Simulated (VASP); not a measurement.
# BaZrO3 in VASP: notebook, part 2 of 2

VASP 6.6.1. The steps go on from the part before.

## Step 4: Relaxation of cell and atoms, PBE

This run uses another cell than the first one, of 14.95 Å³/atom.

Input file INCAR:

```
SYSTEM = BaZrO3
PREC = Accurate
ENCUT = 600
EDIFF = 1E-7
ISMEAR = 0
SIGMA = 0.01
LREAL = .FALSE.
LASPH = .TRUE.
NELM = 80
ALGO = Normal
ISIF = 3
LWAVE = .FALSE.
LCHARG = .FALSE.
GGA = PE
IBRION = 2
NSW = 80
EDIFFG = -0.005
```

Input file KPOINTS:

```
regular mesh
0
G
  7 7 7
  0 0 0
```

Input file POSCAR:

```
BaZrO3
1.0
    4.2123872000      0.0000000000      0.0000000000
    0.0000000000      4.2123872000      0.0000000000
    0.0000000000      0.0000000000      4.2123872000
Ba Zr O
1 1 3
Direct
    0.0000000000      0.0000000000      0.0000000000
    0.5000000000      0.5000000000      0.5000000000
    0.5000000000      0.0000000000      0.5000000000
    0.5000000000      0.5000000000      0.0000000000
    0.0000000000      0.5000000000      0.5000000000
```

Started as:

```
$ cat potpaw_PBE.64/Ba_sv/POTCAR potpaw_PBE.64/Zr_sv/POTCAR potpaw_PBE.64/O/POTCAR > POTCAR
$ mpirun -np 1 vasp_std > vasp.out
```

Run time: 2.7 min. Hardware: 1 thread of Intel Xeon Platinum 8488C (Sapphire Rapids), shared host; peak memory 0.23 GiB.

Results (log left out):

```
Free energy                           : -41.7307 eV
Relaxed volume                        : 15.19 Å³/atom
Relaxed cell                          : a = 4.235 Å, b = 4.235 Å, c = 4.235 Å, α = 90.00°, β = 90.00°, γ = 90.00°
Space group after relaxing (to 0.1 Å) : Pm-3m (No. 221)
Energy gained by relaxing             : 1.8 meV/atom
Ionic steps                           : 3
Pressure after relaxing               : 0.0 GPa
Band gap on the k mesh                : 3.17 eV (least direct gap 3.38 eV)
```

Step by step:
| step | energy change (eV) | largest force (eV/Å) | pressure (GPa) | volume (Å³) |
| --- | --- | --- | --- | --- |
| 1 | 0.0000 | 0.0000 | 2.45 | 74.75 |
| 2 | 0.0011 | 0.0000 | -2.44 | 77.24 |
| 3 | -0.0090 | 0.0000 | -0.01 | 75.94 |

Final structure:
```cif
data_structure
_symmetry_space_group_name_H-M 'P 1'
_symmetry_Int_Tables_number 1
_cell_length_a 4.2347
_cell_length_b 4.2347
_cell_length_c 4.2347
_cell_angle_alpha 90.000
_cell_angle_beta 90.000
_cell_angle_gamma 90.000
_cell_volume 75.94
loop_
_atom_site_label
_atom_site_type_symbol
_atom_site_fract_x
_atom_site_fract_y
_atom_site_fract_z
_atom_site_occupancy
Ba1 Ba 0.00000 0.00000 0.00000 1
Zr1 Zr 0.50000 0.50000 0.50000 1
O1 O 0.50000 0.00000 0.50000 1
O2 O 0.50000 0.50000 0.00000 1
O3 O 0.00000 0.50000 0.50000 1
```

Levels at points of the mesh, in eV from the valence-band top:
| k point | band 18 | band 19 | band 20 | band 21 | band 22 | band 23 |
| --- | --- | --- | --- | --- | --- | --- |
| (0.00, 0.00, 0.00) | -0.20 | -0.20 | -0.20 | 3.17 | 3.17 | 3.17 |

Caveat: spin-orbit coupling is left out, which moves the levels of the heavy elements; an odd mesh through Γ misses points on the zone boundary, where band edges can lie.

## Step 5: Single point, PBE

Input file INCAR:

```
SYSTEM = BaZrO3
PREC = Accurate ; ENCUT = 520
EDIFF = 1E-7 ; ISMEAR = -1
SIGMA = 0.01 ; LREAL = Auto
LASPH = .True. ; NELM = 80
ALGO = Normal ; ISIF = 2
LWAVE = .False. ; LCHARG = .True.
GGA = PE ; LELF = .True.
LVHAR = .True. ; NBANDS = 186
```

Input file KPOINTS:

```
Automatic mesh
0
Gamma
  1 1 1
  0.25 0.25 0.25
```

Input file POSCAR:

```
BaZrO3
1.0
    8.4540072100      0.0000000000      0.0000000000
    0.0000000000      8.4540072100      0.0000000000
    0.0000000000      0.0000000000      8.4540072100
Ba Zr O
8 8 24
Direct
   -0.0000781523     -0.0000812975     -0.0000717701
   -0.0000856511     -0.0000830032      0.4999334412
   -0.0000623642      0.4999326715     -0.0000903754
   -0.0000750374      0.4999286173      0.4999226373
    0.4999231690     -0.0000703704     -0.0000734634
    0.4999353762     -0.0000815818      0.4999281655
    0.4999184640      0.4999313778     -0.0000832086
    0.4999233381      0.4999154208      0.4999214574
    0.2499710641      0.2499728054      0.2499727271
    0.2499702138      0.2499696495      0.7499704137
    0.2499720245      0.7499727564      0.2499715084
    0.2499711562      0.7499711255      0.7499675567
    0.7499715120      0.2499701020      0.2499685766
    0.7499724796      0.2499694165      0.7499724861
    0.7499695971      0.7499676633      0.2499663077
    0.7499706859      0.7499682646      0.7499691168
    0.2591338464      0.0000164527      0.2408749112
    0.2409368176      0.2592050707      0.0000162627
    0.0000184956      0.2409532798      0.2591563715
    0.2409558724      0.0000172662      0.7592143132
    0.2591614210      0.2408811465      0.5000155424
    0.0000161932      0.2591367531      0.7409252032
    0.2409548679      0.5000164826      0.2592043017
    0.2591443733      0.7408756190      0.0000182472
    0.0000164907      0.7591369977      0.2409388463
    0.2591260067      0.5000161407      0.7408904768
    0.2409360643      0.7592018775      0.5000190124
    0.0000161314      0.7409582255      0.7591530394
    0.7409543289      0.0000165024      0.2592077275
    0.7591553552      0.2408845823      0.0000161183
    0.5000179961      0.2591337237      0.2409269192
    0.7591270426      0.0000183612      0.7408838961
    0.7409264833      0.2591991689      0.5000155860
    0.5000157360      0.2409630727      0.7591536760
    0.7591357888      0.5000164226      0.2408931385
    0.7409419260      0.7592060805      0.0000178173
    0.5000159209      0.7409557335      0.2591528012
    0.7409565580      0.5000184094      0.7591989233
    0.7591524790      0.7408910081      0.5000169560
    0.5000159291      0.7591280051      0.7409423356
```

Started as:

```
$ cat potpaw_PBE.64/Ba_sv/POTCAR potpaw_PBE.64/Zr_sv/POTCAR potpaw_PBE.64/O/POTCAR > POTCAR
$ mpirun -np 1 vasp_std > vasp.out
```

It took 20 min on 1 thread of Intel Xeon Platinum 8488C (Sapphire Rapids), shared host; peak memory 0.72 GiB.

It converged, with:

| Property | Result |
| --- | --- |
| Free energy | -333.8642 eV |
| Pressure | 0.8 GPa |
| Largest force | 0.014 eV/Å |
| Band gap on the k mesh | 3.95 eV |

Forces in eV/Å, atoms in the order of the input:
```
Ba   0.001  0.002  0.002
Ba   0.002  0.002  0.001
Ba   0.001  0.001  0.002
Ba   0.001  0.001  0.001
Ba   0.001  0.001  0.001
Ba   0.001  0.002  0.001
Ba   0.001  0.001  0.002
Ba   0.001  0.002  0.002
Zr   0.000  0.000  0.000
Zr   0.001  0.000  0.001
Zr   0.000  0.001  0.000
Zr   0.000  0.001  0.001
Zr   0.001  0.001  0.001
Zr   0.000  0.001  0.000
Zr   0.001  0.001  0.001
Zr   0.000  0.001  0.001
O   -0.010 -0.001  0.009
O    0.009 -0.011  0.000
O    0.000  0.009 -0.010
O    0.009 -0.001 -0.011
O   -0.011  0.009  0.000
O    0.000 -0.011  0.010
O    0.009  0.000 -0.011
O   -0.010  0.008 -0.001
O    0.000 -0.010  0.010
O   -0.010  0.000  0.008
O    0.009 -0.011  0.000
O    0.000  0.009 -0.011
O    0.009  0.000 -0.011
O   -0.010  0.009 -0.001
O    0.000 -0.010  0.010
O   -0.010 -0.001  0.009
O    0.009 -0.011  0.000
O    0.000  0.009 -0.010
O   -0.010  0.000  0.009
O    0.009 -0.011 -0.001
O    0.000  0.009 -0.011
O    0.009  0.000 -0.011
O   -0.010  0.009 -0.001
O    0.000 -0.010  0.009
```

Stress tensor (GPa, compression positive):
```
 0.78 -0.07 -0.07
-0.07  0.78 -0.06
-0.07 -0.06  0.78
```

Levels at points of the mesh, in eV from the valence-band top:
| k point | band 157 | band 158 | band 159 | band 160 | band 161 | band 162 | band 163 | band 164 |
| --- | --- | --- | --- | --- | --- | --- | --- | --- |
| (0.25, 0.25, 0.25) | -0.04 | -0.04 | -0.04 | -0.01 | 3.96 | 3.96 | 3.98 | 4.23 |

Caveat: spin-orbit coupling is left out, which moves the levels of the heavy elements; a shifted mesh leaves out Γ, where band edges can lie.

## Step 6: Summary

```tsv
task	cell	k mesh	cutoff (eV)	smearing	gap on the mesh (eV)	pressure (GPa)
single point	a = 4.227 Å, 5 atoms, atomic positions A	7 × 7 × 7	520	gaussian 0.01 eV	3.19	1.0
single point	a = 4.227 Å, 5 atoms, atomic positions A	7 × 7 × 7	520	fermi-dirac 0.01 eV	3.19	1.0
relaxation of cell and atoms	relaxed from a = 4.212 Å, 5 atoms, atomic positions A	7 × 7 × 7	600	gaussian 0.01 eV	3.17	0.0
single point	a = 8.454 Å, 40 atoms, atomic positions B	1 × 1 × 1, shifted	520	fermi-dirac 0.01 eV	3.95	0.8
```

Alike in all rows: level PBE; potentials or basis VASP PAW PBE potentials, release 64 (Ba_sv, Zr_sv, O); no spin polarisation.

Caveats: spin-orbit coupling is left out, which moves the levels of the heavy elements; an odd mesh through Γ misses points on the zone boundary, where band edges can lie (at least some runs); a shifted mesh leaves out Γ, where band edges can lie (at least some runs).

Total energies depend on the potentials used, so only differences within one code and one set of settings carry meaning.
